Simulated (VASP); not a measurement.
# ZrHg (P4/mmm) in VASP: a series of runs

The runs below take ZrHg through single point, with r2SCAN.

Program: VASP 6.6.1. These are calculated values, not measurements. Logs are shortened: lines on timing, memory, paths and dates and some standing lists are left out, and cuts for length are marked.

## (1) The cell of the first run

It takes space group P4/mmm (No. 123, tetragonal). The conventional cell has a = 3.147 Å, b = 3.147 Å, c = 4.170 Å, α = 90.00°, β = 90.00°, γ = 90.00°. Zr (site symmetry 4/mmm) has 8 Hg at 3.05 Å and 4 Zr at 3.15 Å within 4.0 Å. Within 4.0 Å of Hg (site symmetry 4/mmm) lie 8 Zr at 3.05 Å and 4 Hg at 3.15 Å.

## (2) Single point, r2SCAN

Contents of POSCAR:

```
ZrHg
1.0
    3.1470000000      0.0000000000      0.0000000000
    0.0000000000      3.1470000000      0.0000000000
    0.0000000000      0.0000000000      4.1700000000
Zr Hg
1 1
Direct
    0.5000000000      0.5000000000      0.5000000000
    0.0000000000      0.0000000000      0.0000000000
```

Contents of INCAR.step1:

```
SYSTEM = ZrHg
PREC = Accurate ; ENCUT = 520
ISMEAR = -1 ; SIGMA = 0.15
LREAL = .FALSE. ; LASPH = .TRUE.
NELM = 100 ; NBANDS = 19
GGA = PE ; ALGO = Normal
EDIFF = 1E-4 ; LWAVE = .TRUE.
LCHARG = .FALSE.
```

Contents of INCAR.step2:

```
SYSTEM = ZrHg
PREC = Accurate ; ENCUT = 520
EDIFF = 1E-7 ; ISMEAR = -1
SIGMA = 0.15 ; LREAL = .FALSE.
LASPH = .TRUE. ; NELM = 100
ALGO = Normal ; ISIF = 2
LWAVE = .FALSE. ; LCHARG = .FALSE.
METAGGA = R2SCAN ; LMIXTAU = .TRUE.
NBANDS = 19 ; ISTART = 1
```

Contents of KPOINTS:

```
Automatic mesh
0
G
  7 7 5
  0 0 0
```

Potentials or basis: VASP PAW PBE potentials, release 64 (Zr_sv, Hg).

Run with:

```sh
> cat potpaw_PBE.64/Zr_sv/POTCAR potpaw_PBE.64/Hg/POTCAR > POTCAR
> cp INCAR.step1 INCAR
> mpirun -np 1 vasp_std > vasp.out
> cp INCAR.step2 INCAR
> mpirun -np 1 vasp_std > vasp.out
```

OUTCAR:

```text
SYSTEM = ZrHg
   PREC = Accurate
   ENCUT = 520
   EDIFF = 1E-7
   ISMEAR = -1
   LREAL = .FALSE.
   LASPH = .TRUE.
   NELM = 100
   ISIF = 2
   METAGGA = R2SCAN
   ISTART = 1

 ion  position               nearest neighbor table
   1  0.500  0.500  0.500-   2 3.05   2 3.05   2 3.05   2 3.05   2 3.05   2 3.05   2 3.05   2 3.05

   2  0.000  0.000  0.000-   1 3.05   1 3.05   1 3.05   1 3.05   1 3.05   1 3.05   1 3.05   1 3.05

  LATTYP: Found a simple tetragonal cell.
 ALAT       =     3.1470000000
 C/A-ratio  =     1.3250714967

  Lattice vectors:

 A1 = (   3.1470000000,   0.0000000000,   0.0000000000)
 A2 = (   0.0000000000,   3.1470000000,   0.0000000000)
 A3 = (   0.0000000000,   0.0000000000,   4.1700000000)

Analysis of symmetry for initial positions (statically):
=====================================================================
 Subroutine PRICEL returns:
 Original cell was already a primitive cell.

 Routine SETGRP: Setting up the symmetry group for a
 simple tetragonal supercell.

 Subroutine GETGRP returns: Found 16 space group operations
 (whereof 16 operations were pure point group operations)
 out of a pool of 16 trial point group operations.

The static configuration has the point symmetry D_4h.

Analysis of symmetry for dynamics (positions and initial velocities):
=====================================================================
 Subroutine PRICEL returns:
 Original cell was already a primitive cell.

 Routine SETGRP: Setting up the symmetry group for a
 simple tetragonal supercell.

 Subroutine GETGRP returns: Found 16 space group operations
 (whereof 16 operations were pure point group operations)
 out of a pool of 16 trial point group operations.

The dynamic configuration has the point symmetry D_4h.

 Subroutine INISYM returns: Found 16 space group operations
 (whereof 16 operations are pure point group operations),
 and found     1 'primitive' translations

----------------------------------------------------------------------------------------

                                     Primitive cell

  volume of cell :      41.2980

  direct lattice vectors                    reciprocal lattice vectors
     3.147000000  0.000000000  0.000000000     0.317762949  0.000000000  0.000000000
     0.000000000  3.147000000  0.000000000     0.000000000  0.317762949  0.000000000
     0.000000000  0.000000000  4.170000000     0.000000000  0.000000000  0.239808153

  length of vectors
     3.147000000  3.147000000  4.170000000     0.317762949  0.317762949  0.239808153

  position of ions in fractional coordinates (direct lattice)
     0.500000000  0.500000000  0.500000000
     0.000000000  0.000000000  0.000000000

  ion indices of the primitive-cell ions
   primitive index   ion index
                 1           1
                 2           2

----------------------------------------------------------------------------------------

 KPOINTS: Automatic mesh

Automatic generation of k-mesh.
 Grid dimensions read from file:
 generate k-points for:    7    7    5

 Generating k-lattice:

  Cartesian coordinates                     Fractional coordinates (reciprocal lattice)
     0.045394707  0.000000000  0.000000000     0.142857143  0.000000000  0.000000000
     0.000000000  0.045394707  0.000000000     0.000000000  0.142857143  0.000000000
     0.000000000  0.000000000  0.047961631     0.000000000  0.000000000  0.200000000

  Length of vectors
     0.045394707  0.045394707  0.047961631

  Shift w.r.t. Gamma in fractional coordinates (k-lattice)
     0.000000000  0.000000000  0.000000000

 Subroutine IBZKPT returns following result:
 ===========================================

 Found     30 irreducible k-points:

 Following reciprocal coordinates:
            Coordinates               Weight
  0.000000  0.000000  0.000000      1.000000
  0.142857  0.000000  0.000000      4.000000
  0.285714  0.000000  0.000000      4.000000
  0.428571  0.000000  0.000000      4.000000
  0.142857  0.142857  0.000000      4.000000
  0.285714  0.142857  0.000000      8.000000
[... 16 lines left out ...]
  0.285714  0.000000  0.400000      8.000000
  0.428571  0.000000  0.400000      8.000000
 [... further k-points ...]
   k-points           NKPTS =     30   k-points in BZ     NKDIM =     30   number of bands    NBANDS=     19
   number of dos      NEDOS =    301   number of ions     NIONS =      2
   total plane-waves  NPLWV =  18432
   dimension x,y,z NGX =    24 NGY =   24 NGZ =   32
   dimension x,y,z NGXF=    48 NGYF=   48 NGZF=   64
   ions per type =               1   1
   NGX,Y,Z   is equivalent  to a cutoff of  12.68, 12.68, 12.76 a.u.
   NGXF,Y,Z  is equivalent  to a cutoff of  25.36, 25.36, 25.51 a.u.
 SYSTEM =  ZrHg
   PREC   = accura    normal or accurate (medium, high low for compatibility)
   ISTART =      1    job   : 0-new  1-cont  2-samecut
   ICHARG =      0    charge: 1-file 2-atom 10-const
   ISPIN  =      1    spin polarized calculation?
   LNONCOLLINEAR =      F non collinear calculations
   LSORBIT =      F    spin-orbit coupling
   LASPH  =      T    aspherical Exc in radial PAW
   ENCUT  =  520.0 eV  38.22 Ry    6.18 a.u.   5.85  5.85  7.75*2*pi/ulx,y,z
   NELM   =    100;   NELMIN=  2; NELMDL=  0     # of ELM steps
   EDIFF  = 0.1E-06   stopping-criterion for ELM
   LREAL  =      F    real-space projection
   EDIFFG = 0.1E-05   stopping-criterion for IOM
   NSW    =      0    number of steps for IOM
   IBRION =     -1    ionic relax: 0-MD 1-quasi-New 2-CG
   NFREE  =      0    steps in history (QN), initial steepest desc. (CG)
   ISIF   =      2    stress and relaxation
   ISYM   =      2    0-nonsym 1-usesym 2-fastsym
   POTIM  = 0.5000    time-step for ionic-motion
   TEBEG  =    0.0;   TEEND  =   0.0 temperature during run
   PSTRESS=    0.0 pullay stress
   NELECT =      24.0000    total number of electrons
   NUPDOWN=      -1.0000    fix difference up-down
   EMIN   =  10.00;   EMAX   =-10.00  energy-range for DOS
   EFERMI =   0.00;   METHOD = LEGACY
   ISMEAR =    -1;   SIGMA  =   0.15  broadening in eV -4-tet -1-fermi 0-gaus
   EFERMI_NEDOS =   21; number of points for ismear=-14 and -15
   IALGO  =     38    algorithm
   IMIX   =      4    mixing-type and parameters
     AMIX     =   0.40;   BMIX     =  1.00
     AMIX_MAG =   1.60;   BMIX_MAG =  1.00
  volume/ion in A,a.u.               =      20.65       139.35
  Fermi-wavevector in a.u.,A,eV,Ry     =   1.366162  2.581671 25.393879  1.866397
  Thomas-Fermi vector in A             =   2.492326
   LORBIT       =      0    0 simple, 1 ext, 2 COOP (PROOUT), +10 PAW based schemes
   METAGGA = R2SCAN    functional components
   LHFCALC =     F    Hartree Fock is set to
   AEXX    =    0.0000 exact exchange contribution
   IVDW    =     0    specifies the selected vdW correction
   LEPSILON=     F    determine dielectric tensor
   LRPA    =     F    only Hartree local field effects (RPA)
 non-spin polarized calculation
  energy-cutoff  :      520.00
  volume of cell :       41.30
 maximum number of plane-waves:      1130
 NGX is ok and might be reduce to    24
   NGX = 11   NGY = 11   NGZ = 15

 number of electron      24.0000000 magnetization

 Free energy of the ion-electron system (eV)
  ---------------------------------------------------
  ext. energy  EPLUGINS =         0.00000000
  ---------------------------------------------------
  free energy    TOTEN  =       -72.62281498 eV

  energy without entropy =      -72.48391302  energy(sigma->0) =      -72.55336400

 E-fermi :   7.3077     XC(G=0): -12.6059

 val. band max:        7.2842208222   @ k =   0.2857   0.1429   0.0000
 cond. band min:       7.4068454098   @ k =   0.2857   0.1429   0.4000
 fundamental gap:      0.1226245876
 Fermi energy:         7.3076579884

 k-point     1 :       0.0000    0.0000    0.0000
  band No.  band energies     occupation
      1     -43.4149      2.00000
      2     -20.8996      2.00000
      3     -20.3784      2.00000
      4     -20.3784      2.00000
      5      -2.1380      2.00000
      6      -1.5393      2.00000
[... 11 lines left out ...]
     18      15.4032      0.00000
     19      16.4436      0.00000

 k-point     2 :       0.1429    0.0000    0.0000
  band No.  band energies     occupation
      1     -43.4028      2.00000
      2     -20.8872      2.00000
      3     -20.5087      2.00000
      4     -20.3681      2.00000
      5      -1.7779      2.00000
      6      -1.3301      2.00000
[... 11 lines left out ...]
     18      16.4734      0.00000
     19      17.1100      0.00000

 k-point     3 :       0.2857    0.0000    0.0000
  band No.  band energies     occupation
      1     -43.3757      2.00000
      2     -20.8591      2.00000
      3     -20.7919      2.00000
      4     -20.3447      2.00000
      5      -1.4186      2.00000
      6      -0.7271      2.00000
[... 11 lines left out ...]
     18      16.6575      0.00000
     19      18.6631      0.00000

 k-point     4 :       0.4286    0.0000    0.0000
  band No.  band energies     occupation
      1     -43.3538      2.00000
      2     -21.0105      2.00000
      3     -20.8365      2.00000
      4     -20.3259      2.00000
      5      -1.2677      2.00000
      6      -0.8496      2.00000
[... 11 lines left out ...]
     18      16.7014      0.00000
     19      19.7152      0.00000

 k-point     5 :       0.1429    0.1429    0.0000
  band No.  band energies     occupation
      1     -43.3909      2.00000
      2     -20.8743      2.00000
      3     -20.5047      2.00000
      4     -20.4883      2.00000
      5      -1.3642      2.00000
      6      -1.2149      2.00000
[... 11 lines left out ...]
     18      14.3043      0.00000
     19      17.8518      0.00000
[... 334 lines left out ...]
      2     -20.9571      2.00000
      3     -20.3797      2.00000
      4     -20.3797      2.00000
      5      -1.4763      2.00000
      6      -1.4526      2.00000
[... 11 lines left out ...]
     18      19.4147      0.00000
     19      19.7074      0.00000

 k-point    22 :       0.1429    0.0000    0.4000
  band No.  band energies     occupation
      1     -43.4008      2.00000
      2     -20.9391      2.00000
      3     -20.5062      2.00000
      4     -20.3684      2.00000
      5      -1.4465      2.00000
      6      -1.1026      2.00000
[... 11 lines left out ...]
     18      19.4461      0.00000
     19      19.6611      0.00000

 k-point    23 :       0.2857    0.0000    0.4000
  band No.  band energies     occupation
      1     -43.3743      2.00000
      2     -20.8983      2.00000
      3     -20.7817      2.00000
      4     -20.3429      2.00000
      5      -1.4218      2.00000
      6      -0.9558      2.00000
[... 11 lines left out ...]
     18      17.0468      0.00000
     19      19.6614      0.00000

 k-point    24 :       0.4286    0.0000    0.4000
  band No.  band energies     occupation
      1     -43.3528      2.00000
      2     -20.9948      2.00000
      3     -20.8652      2.00000
      4     -20.3224      2.00000
      5      -1.4089      2.00000
      6      -1.2434      2.00000
[... 11 lines left out ...]
     18      15.8032      0.00000
     19      19.4983      0.00000

 [... further k-points ...]

------------------------ aborting loop because EDIFF is reached ----------------------------------------

  FORCE on cell =-STRESS in cart. coord.  units (eV):
  Direction    XX          YY          ZZ          XY          YZ          ZX
  --------------------------------------------------------------------------------------
  -------------------------------------------------------------------------------------
  Total        0.8740703      0.8740703      1.1670294      0.0000000      0.0000000      0.0000000
  in kB       33.9099680     33.9099680     45.2754549      0.0000000      0.0000000      0.0000000
  external PRESSURE =      37.6984637 kB  Pullay stress =       0.0000000 kB

 VOLUME and BASIS-vectors are now :
 -----------------------------------------------------------------------------
  energy-cutoff  :      520.00
  volume of cell :       41.30
      direct lattice vectors                 reciprocal lattice vectors
     3.147000000  0.000000000  0.000000000     0.317762949  0.000000000  0.000000000
     0.000000000  3.147000000  0.000000000     0.000000000  0.317762949  0.000000000
     0.000000000  0.000000000  4.170000000     0.000000000  0.000000000  0.239808153

 POSITION                                       TOTAL-FORCE (eV/Angst)
 -----------------------------------------------------------------------------------
      1.57350      1.57350      2.08500         0.000000      0.000000      0.000000
      0.00000      0.00000      0.00000         0.000000      0.000000      0.000000
 -----------------------------------------------------------------------------------
    total drift:                                0.000000      0.000000     -0.000000

  FREE ENERGIE OF THE ION-ELECTRON SYSTEM (eV)
  ---------------------------------------------------
  free  energy   TOTEN  =       -72.6228149843 eV

  energy  without entropy=      -72.4839130192  energy(sigma->0) =      -72.55336400
```

It took 26 s on 1 thread of Intel Xeon 6975P-C (Granite Rapids), shared host; peak memory 0.17 GiB.

Results:

| Property | Result |
| --- | --- |
| Free energy | -72.6228 eV |
| Pressure | 3.8 GPa |
| Band gap on the k mesh | zero (band 12 reaches 7.79 eV, above the bottom of band 13 at 6.69 eV) |

Stress tensor (GPa, compression positive):
```
3.39 0.00 0.00
0.00 3.39 0.00
0.00 0.00 4.53
```

Caveat: the PAW data sets were made with another functional, which shifts forces and pressure a little; spin-orbit coupling is left out, which moves the levels of the heavy elements.

## (3) Single point, r2SCAN

POSCAR is that of step 2.

Contents of INCAR.step1:

```
PREC = Accurate ; ENCUT = 520
ISMEAR = -1 ; SIGMA = 0.15
LREAL = F ; LASPH = T
NELM = 100 ; NBANDS = 19
GGA = PE ; ALGO = Normal
EDIFF = 1E-4 ; LWAVE = T
LCHARG = F
```

Contents of INCAR.step2:

```
PREC = Accurate ; ENCUT = 520
EDIFF = 1E-7 ; ISMEAR = -1
SIGMA = 0.15 ; LREAL = F
LASPH = T ; NELM = 100
ALGO = Normal ; ISIF = 2
LWAVE = F ; LCHARG = T
METAGGA = R2SCAN ; LMIXTAU = T
LELF = T ; LVHAR = T
NBANDS = 19 ; ISTART = 1
```

Contents of KPOINTS:

```
regular mesh
0
Gamma
  7 7 5
```

Potentials or basis: VASP PAW PBE potentials, release 64 (Zr_sv, Hg).

Run with:

```sh
> cat potpaw_PBE.64/Zr_sv/POTCAR potpaw_PBE.64/Hg/POTCAR > POTCAR
> cp INCAR.step1 INCAR
> mpirun -np 1 vasp_std > vasp.out
> cp INCAR.step2 INCAR
> mpirun -np 1 vasp_std > vasp.out
```

Run time: 26 s. Hardware: 1 thread of Intel Xeon 6975P-C (Granite Rapids), shared host; peak memory 0.17 GiB.

The run converged. Its results:

| Property | Result |
| --- | --- |
| Free energy | -72.6228 eV |
| Pressure | 3.8 GPa |
| Band gap on the k mesh | zero (band 12 reaches 7.79 eV, above the bottom of band 13 at 6.69 eV) |

Stress tensor (GPa, compression positive):
```
3.39 0.00 0.00
0.00 3.39 0.00
0.00 0.00 4.53
```

Levels at points of the mesh, in eV from the Fermi level:
```tsv
k point	band 9	band 10	band 11	band 12	band 13	band 14	band 15	band 16
(0.00, 0.00, 0.00)	-7.61	-7.19	-0.94	-0.55	1.58	3.52	3.52	4.63
```

Caveat: the PAW data sets were made with another functional, which shifts forces and pressure a little; spin-orbit coupling is left out, which moves the levels of the heavy elements.
